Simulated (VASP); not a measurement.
# TiBe2 (Fm-3m) in VASP: notebook

The runs below take TiBe2 through single point, relaxation of cell and atoms, with PBE.

All numbers are computed with VASP 6.6.1; they aren't measurements. Logs are shortened: lines on timing, memory, paths and dates and some standing lists are left out, and cuts for length are marked.

### 1 The cell of the first run

Symmetry: Fm-3m, No. 225, cubic system. The conventional cell has a = 4.532 Å, b = 4.532 Å, c = 4.532 Å, α = 90.00°, β = 90.00°, γ = 90.00°. Within 2.6 Å of Ti (site symmetry m-3m) lie 8 Be at 1.96 Å. Be (site symmetry -43m) has 4 Ti at 1.96 Å and 6 Be at 2.27 Å within 2.6 Å.

The cell was generated, and may not be a known phase.

### 2 Single point, PBE

INCAR

```
SYSTEM = TiBe2
PREC = Accurate
ENCUT = 600
EDIFF = 1E-6
ISMEAR = 0
SIGMA = 0.1
LREAL = .False.
LASPH = .True.
NELM = 120
ALGO = Normal
ISIF = 2
LWAVE = .False.
LCHARG = .True.
GGA = PE
LELF = .True.
LVHAR = .True.
NBANDS = 15
GGA_COMPAT = .False.
```

KPOINTS

```
Automatic mesh
0
Gamma
  6 6 6
  0 0 0
```

POSCAR

```
TiBe2
1.0
    0.0000000000      2.2662243300      2.2662243300
    2.2662243300      0.0000000000      2.2662243300
    2.2662243300      2.2662243300      0.0000000000
Ti Be
1 2
Direct
    0.0000000000      0.0000000000      0.0000000000
    0.2500000000      0.2500000000      0.2500000000
    0.7500000000      0.7500000000      0.7500000000
```

Potentials or basis: VASP PAW PBE potentials, release 64 (Ti_sv, Be).

On the command line:

```console
$ cat potpaw_PBE.64/Ti_sv/POTCAR potpaw_PBE.64/Be/POTCAR > POTCAR
$ mpirun -np 1 vasp_std > vasp.out
```

OUTCAR:

```text
SYSTEM = TiBe2
   PREC = Accurate
   ENCUT = 600
   EDIFF = 1E-6
   ISMEAR = 0
   LREAL = .False.
   LASPH = .True.
   NELM = 120
   ISIF = 2
   GGA = PE

 ion  position               nearest neighbor table
   1  0.000  0.000  0.000-   3 1.96   3 1.96   3 1.96   2 1.96   3 1.96   2 1.96   2 1.96   2 1.96

   2  0.250  0.250  0.250-   1 1.96   1 1.96   1 1.96   1 1.96   3 2.27   3 2.27   3 2.27   3 2.27
                             3 2.27   3 2.27
   3  0.750  0.750  0.750-   1 1.96   1 1.96   1 1.96   1 1.96   2 2.27   2 2.27   2 2.27   2 2.27
                             2 2.27   2 2.27

  LATTYP: Found a face centered cubic cell.
 ALAT       =     4.5324486600

  Lattice vectors:

 A1 = (   0.0000000000,   2.2662243300,   2.2662243300)
 A2 = (   2.2662243300,   0.0000000000,   2.2662243300)
 A3 = (   2.2662243300,   2.2662243300,   0.0000000000)

Analysis of symmetry for initial positions (statically):
=====================================================================
 Subroutine PRICEL returns:
 Original cell was already a primitive cell.

 Routine SETGRP: Setting up the symmetry group for a
 face centered cubic supercell.

 Subroutine GETGRP returns: Found 48 space group operations
 (whereof 48 operations were pure point group operations)
 out of a pool of 48 trial point group operations.

The static configuration has the point symmetry O_h .

Analysis of symmetry for dynamics (positions and initial velocities):
=====================================================================
 Subroutine PRICEL returns:
 Original cell was already a primitive cell.

 Routine SETGRP: Setting up the symmetry group for a
 face centered cubic supercell.

 Subroutine GETGRP returns: Found 48 space group operations
 (whereof 48 operations were pure point group operations)
 out of a pool of 48 trial point group operations.

The dynamic configuration has the point symmetry O_h .

 Subroutine INISYM returns: Found 48 space group operations
 (whereof 48 operations are pure point group operations),
 and found     1 'primitive' translations

----------------------------------------------------------------------------------------

                                     Primitive cell

  volume of cell :      23.2776

  direct lattice vectors                    reciprocal lattice vectors
     0.000000000  2.266224330  2.266224330    -0.220631291  0.220631291  0.220631291
     2.266224330  0.000000000  2.266224330     0.220631291 -0.220631291  0.220631291
     2.266224330  2.266224330  0.000000000     0.220631291  0.220631291 -0.220631291

  length of vectors
     3.204925183  3.204925183  3.204925183     0.382144606  0.382144606  0.382144606

  position of ions in fractional coordinates (direct lattice)
     0.000000000  0.000000000  0.000000000
     0.250000000  0.250000000  0.250000000
     0.750000000  0.750000000  0.750000000

  ion indices of the primitive-cell ions
   primitive index   ion index
                 1           1
                 2           2
                 3           3

----------------------------------------------------------------------------------------

 KPOINTS: Automatic mesh

Automatic generation of k-mesh.
 Grid dimensions read from file:
 generate k-points for:    6    6    6

 Generating k-lattice:

  Cartesian coordinates                     Fractional coordinates (reciprocal lattice)
    -0.036771882  0.036771882  0.036771882     0.166666667  0.000000000  0.000000000
     0.036771882 -0.036771882  0.036771882     0.000000000  0.166666667  0.000000000
     0.036771882  0.036771882 -0.036771882     0.000000000  0.000000000  0.166666667

  Length of vectors
     0.063690768  0.063690768  0.063690768

  Shift w.r.t. Gamma in fractional coordinates (k-lattice)
     0.000000000  0.000000000  0.000000000

 Subroutine IBZKPT returns following result:
 ===========================================

 Found     16 irreducible k-points:

 Following reciprocal coordinates:
            Coordinates               Weight
  0.000000  0.000000  0.000000      1.000000
  0.166667  0.000000  0.000000      8.000000
  0.333333  0.000000  0.000000      8.000000
  0.500000  0.000000  0.000000      4.000000
  0.166667  0.166667  0.000000      6.000000
  0.333333  0.166667  0.000000     24.000000
[... 8 lines left out ...]
 -0.333333  0.333333  0.166667     24.000000
 -0.333333  0.500000  0.166667     12.000000
   k-points           NKPTS =     16   k-points in BZ     NKDIM =     16   number of bands    NBANDS=     15
   number of dos      NEDOS =    301   number of ions     NIONS =      3
   total plane-waves  NPLWV =  21952
   dimension x,y,z NGX =    28 NGY =   28 NGZ =   28
   dimension x,y,z NGXF=    56 NGYF=   56 NGZF=   56
   ions per type =               1   2
   NGX,Y,Z   is equivalent  to a cutoff of  14.52, 14.52, 14.52 a.u.
   NGXF,Y,Z  is equivalent  to a cutoff of  29.05, 29.05, 29.05 a.u.
 SYSTEM =  TiBe2
   PREC   = accura    normal or accurate (medium, high low for compatibility)
   ISTART =      0    job   : 0-new  1-cont  2-samecut
   ICHARG =      2    charge: 1-file 2-atom 10-const
   ISPIN  =      1    spin polarized calculation?
   LNONCOLLINEAR =      F non collinear calculations
   LSORBIT =      F    spin-orbit coupling
   LASPH  =      T    aspherical Exc in radial PAW
   ENCUT  =  600.0 eV  44.10 Ry    6.64 a.u.   6.40  6.40  6.40*2*pi/ulx,y,z
   NELM   =    120;   NELMIN=  2; NELMDL= -5     # of ELM steps
   EDIFF  = 0.1E-05   stopping-criterion for ELM
   LREAL  =      F    real-space projection
   EDIFFG = 0.1E-04   stopping-criterion for IOM
   NSW    =      0    number of steps for IOM
   IBRION =     -1    ionic relax: 0-MD 1-quasi-New 2-CG
   NFREE  =      0    steps in history (QN), initial steepest desc. (CG)
   ISIF   =      2    stress and relaxation
   ISYM   =      2    0-nonsym 1-usesym 2-fastsym
   POTIM  = 0.5000    time-step for ionic-motion
   TEBEG  =    0.0;   TEEND  =   0.0 temperature during run
   PSTRESS=    0.0 pullay stress
   NELECT =      16.0000    total number of electrons
   NUPDOWN=      -1.0000    fix difference up-down
   EMIN   =  10.00;   EMAX   =-10.00  energy-range for DOS
   EFERMI =   0.00;   METHOD = LEGACY
   ISMEAR =     0;   SIGMA  =   0.10  broadening in eV -4-tet -1-fermi 0-gaus
   EFERMI_NEDOS =   21; number of points for ismear=-14 and -15
   IALGO  =     38    algorithm
   IMIX   =      4    mixing-type and parameters
     AMIX     =   0.40;   BMIX     =  1.00
     AMIX_MAG =   1.60;   BMIX_MAG =  1.00
  volume/ion in A,a.u.               =       7.76        52.36
  Fermi-wavevector in a.u.,A,eV,Ry     =   1.444781  2.730240 28.400682  2.087391
  Thomas-Fermi vector in A             =   2.563037
   LORBIT       =      0    0 simple, 1 ext, 2 COOP (PROOUT), +10 PAW based schemes
   GGA     = PE    functional components
   LHFCALC =     F    Hartree Fock is set to
   AEXX    =    0.0000 exact exchange contribution
   IVDW    =     0    specifies the selected vdW correction
   LEPSILON=     F    determine dielectric tensor
   LRPA    =     F    only Hartree local field effects (RPA)
 non-spin polarized calculation
 Gauss-broadening in eV      SIGMA  =   0.10
  energy-cutoff  :      600.00
  volume of cell :       23.28
 maximum number of plane-waves:       791
 NGX is ok and might be reduce to    28
   NGX = 13   NGY = 13   NGZ = 13

 number of electron      16.0000002 magnetization

 Free energy of the ion-electron system (eV)
  ---------------------------------------------------
  ext. energy  EPLUGINS =         0.00000000
  ---------------------------------------------------
  free energy    TOTEN  =        -7.94788814 eV

  energy without entropy =       -7.93446574  energy(sigma->0) =       -7.94117694

 E-fermi :  10.2353     XC(G=0): -12.4727

 val. band max:       10.2132984439   @ k =   0.5000   0.3333   0.1667
 cond. band min:      10.3185114070   @ k =  -0.3333   0.3333   0.0000
 fundamental gap:      0.1052129631
 Fermi energy:        10.2353337971

 k-point     1 :       0.0000    0.0000    0.0000
  band No.  band energies     occupation
      1     -44.8719      2.00000
      2     -21.2366      2.00000
      3     -21.2366      2.00000
      4     -21.2366      2.00000
      5       1.7111      2.00000
      6       7.5945      2.00000
      7       7.5945      2.00000
      8       7.5945      2.00000
      9      12.3350      0.00000
     10      12.3350      0.00000
     11      20.6293      0.00000
     12      20.6293      0.00000
     13      20.6293      0.00000
     14      23.8842      0.00000
     15      23.8842      0.00000

 k-point     2 :       0.1667    0.0000    0.0000
  band No.  band energies     occupation
      1     -44.8619      2.00000
      2     -21.3368      2.00000
      3     -21.2543      2.00000
      4     -21.2543      2.00000
      5       2.2923      2.00000
      6       7.5275      2.00000
      7       7.9419      2.00000
      8       7.9419      2.00000
      9      11.9465      0.00000
     10      11.9465      0.00000
     11      19.5326      0.00000
     12      21.0051      0.00000
     13      21.2671      0.00000
     14      21.2671      0.00000
     15      22.2261      0.00000
[... 221 lines left out ...]
      3     -21.4486      2.00000
      4     -21.3749      2.00000
      5       6.0105      2.00000
      6       6.8444      2.00000
      7       8.4498      2.00000
      8       9.6199      2.00000
      9      11.1527      0.00000
     10      12.6521      0.00000
     11      13.4070      0.00000
     12      15.5950      0.00000
     13      16.7165      0.00000
     14      22.7260      0.00000
     15      23.9847      0.00000

 k-point    16 :      -0.3333    0.5000    0.1667
  band No.  band energies     occupation
      1     -44.8183      2.00000
      2     -21.5336      2.00000
      3     -21.4564      2.00000
      4     -21.4217      2.00000
      5       5.3937      2.00000
      6       8.1522      2.00000
      7       8.8535      2.00000
      8       9.0657      2.00000
      9      12.0861      0.00000
     10      12.6616      0.00000
     11      12.7576      0.00000
     12      14.3049      0.00000
     13      16.4321      0.00000
     14      24.1323      0.00000
     15      24.4889      0.00000

------------------------ aborting loop because EDIFF is reached ----------------------------------------

  FORCE on cell =-STRESS in cart. coord.  units (eV):
  Direction    XX          YY          ZZ          XY          YZ          ZX
  --------------------------------------------------------------------------------------
  -------------------------------------------------------------------------------------
  Total       18.4380524     18.4380524     18.4380524     -0.0000000     -0.0000000      0.0000000
  in kB     1269.0739767   1269.0739767   1269.0739767     -0.0000000     -0.0000000      0.0000000
  external PRESSURE =    1269.0739767 kB  Pullay stress =       0.0000000 kB

 VOLUME and BASIS-vectors are now :
 -----------------------------------------------------------------------------
  energy-cutoff  :      600.00
  volume of cell :       23.28
      direct lattice vectors                 reciprocal lattice vectors
     0.000000000  2.266224330  2.266224330    -0.220631291  0.220631291  0.220631291
     2.266224330  0.000000000  2.266224330     0.220631291 -0.220631291  0.220631291
     2.266224330  2.266224330  0.000000000     0.220631291  0.220631291 -0.220631291

 POSITION                                       TOTAL-FORCE (eV/Angst)
 -----------------------------------------------------------------------------------
      0.00000      0.00000      0.00000         0.000000     -0.000000      0.000000
      1.13311      1.13311      1.13311         0.000000      0.000000      0.000000
      3.39934      3.39934      3.39934        -0.000000     -0.000000     -0.000000
 -----------------------------------------------------------------------------------
    total drift:                               -0.000000     -0.000000      0.000000

  FREE ENERGIE OF THE ION-ELECTRON SYSTEM (eV)
  ---------------------------------------------------
  free  energy   TOTEN  =        -7.9478881356 eV

  energy  without entropy=       -7.9344657446  energy(sigma->0) =       -7.94117694
```

It took 13 s on 1 thread of Intel Xeon (Emerald Rapids), shared host; peak memory 0.15 GiB.

Results:

- Free energy: -7.9479 eV
- Pressure: 126.9 GPa
- Band gap on the k mesh: zero (bands 8 and 9 overlap by 2.03 eV)

Caveat: the k points lie up to 0.40 Å⁻¹ apart, too coarse for converged energies and pressures of a metal.

### 3 Relaxation of cell and atoms, PBE

INCAR

```
PREC = Accurate
ENCUT = 600
EDIFF = 1E-7
ISMEAR = 0
SIGMA = 0.1
LREAL = F
LASPH = T
NELM = 120
ALGO = Normal
ISIF = 3
LWAVE = F
LCHARG = F
GGA = PE
IBRION = 2
NSW = 90
EDIFFG = -0.04
GGA_COMPAT = F
NELMIN = 4
```

KPOINTS

```
regular mesh
0
Gamma
  6 6 6
```

POSCAR is that of step 2.

Potentials or basis: VASP PAW PBE potentials, release 64 (Ti_sv, Be).

On the command line:

```console
$ cat potpaw_PBE.64/Ti_sv/POTCAR potpaw_PBE.64/Be/POTCAR > POTCAR
$ mpirun -np 1 vasp_std > vasp.out
```

It took 49 s on 1 thread of Intel Xeon 8481C, shared host; peak memory 0.16 GiB.

It converged, with:

```
Free energy                           : -12.7965 eV
Relaxed volume                        : 14.16 Å³/atom
Relaxed cell                          : a = 3.916 Å, b = 3.916 Å, c = 3.916 Å, α = 60.00°, β = 60.00°, γ = 60.00°
Space group after relaxing (to 0.1 Å) : Fm-3m (No. 225)
Energy gained by relaxing             : 1616.2 meV/atom
Ionic steps                           : 4
Pressure after relaxing               : -0.4 GPa
Band gap on the k mesh                : zero (bands 8 and 9 overlap by 0.85 eV)
```

Step by step:
```tsv
step	energy change (eV)	largest force (eV/Å)	pressure (GPa)	volume (Å³)
1	0.0000	0.0000	126.81	23.28
2	-4.5400	0.0000	-10.19	50.70
3	-4.8422	0.0000	2.05	41.22
4	-4.8486	0.0000	-0.36	42.48
```

Final structure:
```
Ti Be
1.0
     0.00000    2.76938    2.76938
     2.76938    0.00000    2.76938
     2.76938    2.76938    0.00000
Ti Be
1 2
Direct
  0.00000 0.00000 0.00000
  0.25000 0.25000 0.25000
  0.75000 0.75000 0.75000
```

Levels at points of the mesh, in eV from the Fermi level:
| k point | band 5 | band 6 | band 7 | band 8 | band 9 | band 10 | band 11 | band 12 |
| --- | --- | --- | --- | --- | --- | --- | --- | --- |
| (0.00, 0.00, 0.00) | -6.86 | -1.21 | -1.21 | -1.21 | 1.40 | 1.40 | 6.96 | 7.66 |
| (0.50, 0.00, 0.00) | -4.21 | -3.42 | -0.63 | -0.63 | 1.56 | 1.73 | 1.73 | 3.57 |
| (0.50, 0.50, 0.00) | -3.24 | -2.46 | -1.78 | 0.44 | 0.44 | 1.33 | 1.33 | 1.99 |

Caveat: the k points lie up to 0.33 Å⁻¹ apart in the final cell, too coarse for converged energies and pressures of a metal; the volume moved by over 15 % at a fixed basis, so the end points are rough.

### 4 Single point, PBE

This run uses another cell than the first one, of 14.11 Å³/atom.

INCAR

```
SYSTEM = TiBe2
PREC = Accurate ; ENCUT = 600
EDIFF = 1E-6 ; ISMEAR = 0
SIGMA = 0.1 ; LREAL = .FALSE.
LASPH = .TRUE. ; NELM = 120
ALGO = Normal ; ISIF = 2
LWAVE = .FALSE. ; LCHARG = .TRUE.
GGA = PE ; LELF = .TRUE.
LVHAR = .TRUE. ; NBANDS = 15
GGA_COMPAT = .FALSE.
```

KPOINTS

```
regular mesh
0
G
  14 14 14
  0 0 0
```

POSCAR

```
TiBe2
1.0
    0.0000000000      2.7660161689      2.7660161689
    2.7660161689      0.0000000000      2.7660161689
    2.7660161689      2.7660161689      0.0000000000
Ti Be
1 2
Direct
    0.0000000000      0.0000000000      0.0000000000
    0.2500000000      0.2500000000      0.2500000000
    0.7500000000      0.7500000000      0.7500000000
```

On the command line:

```console
$ cat potpaw_PBE.64/Ti_sv/POTCAR potpaw_PBE.64/Be/POTCAR > POTCAR
$ mpirun -np 1 vasp_std > vasp.out
```

Run time: 50 s. Hardware: 1 thread of Intel Xeon 8481C, shared host; peak memory 0.23 GiB.

It converged, with:

```yaml
Free_energy: -12.8393 eV
Pressure: 0.0 GPa
Band_gap_on_the_k_mesh: zero (bands 8 and 9 overlap by 0.73 eV)
```

Levels at points of the mesh, in eV from the Fermi level:
```
           k point  band 5  band 6  band 7  band 8  band 9  band 10  band 11  band 12
(0.00, 0.00, 0.00)   -6.88   -1.21   -1.21   -1.21    1.42     1.42     6.99     7.68
(0.50, 0.00, 0.00)   -4.22   -3.43   -0.63   -0.63    1.58     1.76     1.76     3.59
(0.50, 0.50, 0.00)   -3.25   -2.45   -1.77    0.44    0.44     1.35     1.35     2.02
```

### 5 The runs side by side

| task | cell | k mesh | gap on the mesh (eV) | pressure (GPa) |
| --- | --- | --- | --- | --- |
| single point | a = 3.205 Å, angles 60.0°, 3 atoms | 6 × 6 × 6 | none | 126.9 |
| relaxation of cell and atoms | relaxed from a = 3.205 Å, angles 60.0°, 3 atoms | 6 × 6 × 6 | none | -0.4 |
| single point | a = 3.912 Å, angles 60.0°, 3 atoms | 14 × 14 × 14 | none | 0.0 |

Alike in all rows: level PBE; potentials or basis VASP PAW PBE potentials, release 64 (Ti_sv, Be); no spin polarisation; cutoff (eV) 600; smearing gaussian 0.1 eV.

Caveats: some runs use coarse meshes; the volume moved by over 15 % at a fixed basis, so the end points are rough (at least some runs).

Absolute energies hang on the potentials; compare differences alone.

The gap in the log of VASP goes by the Fermi energy; the results here count the filled bands.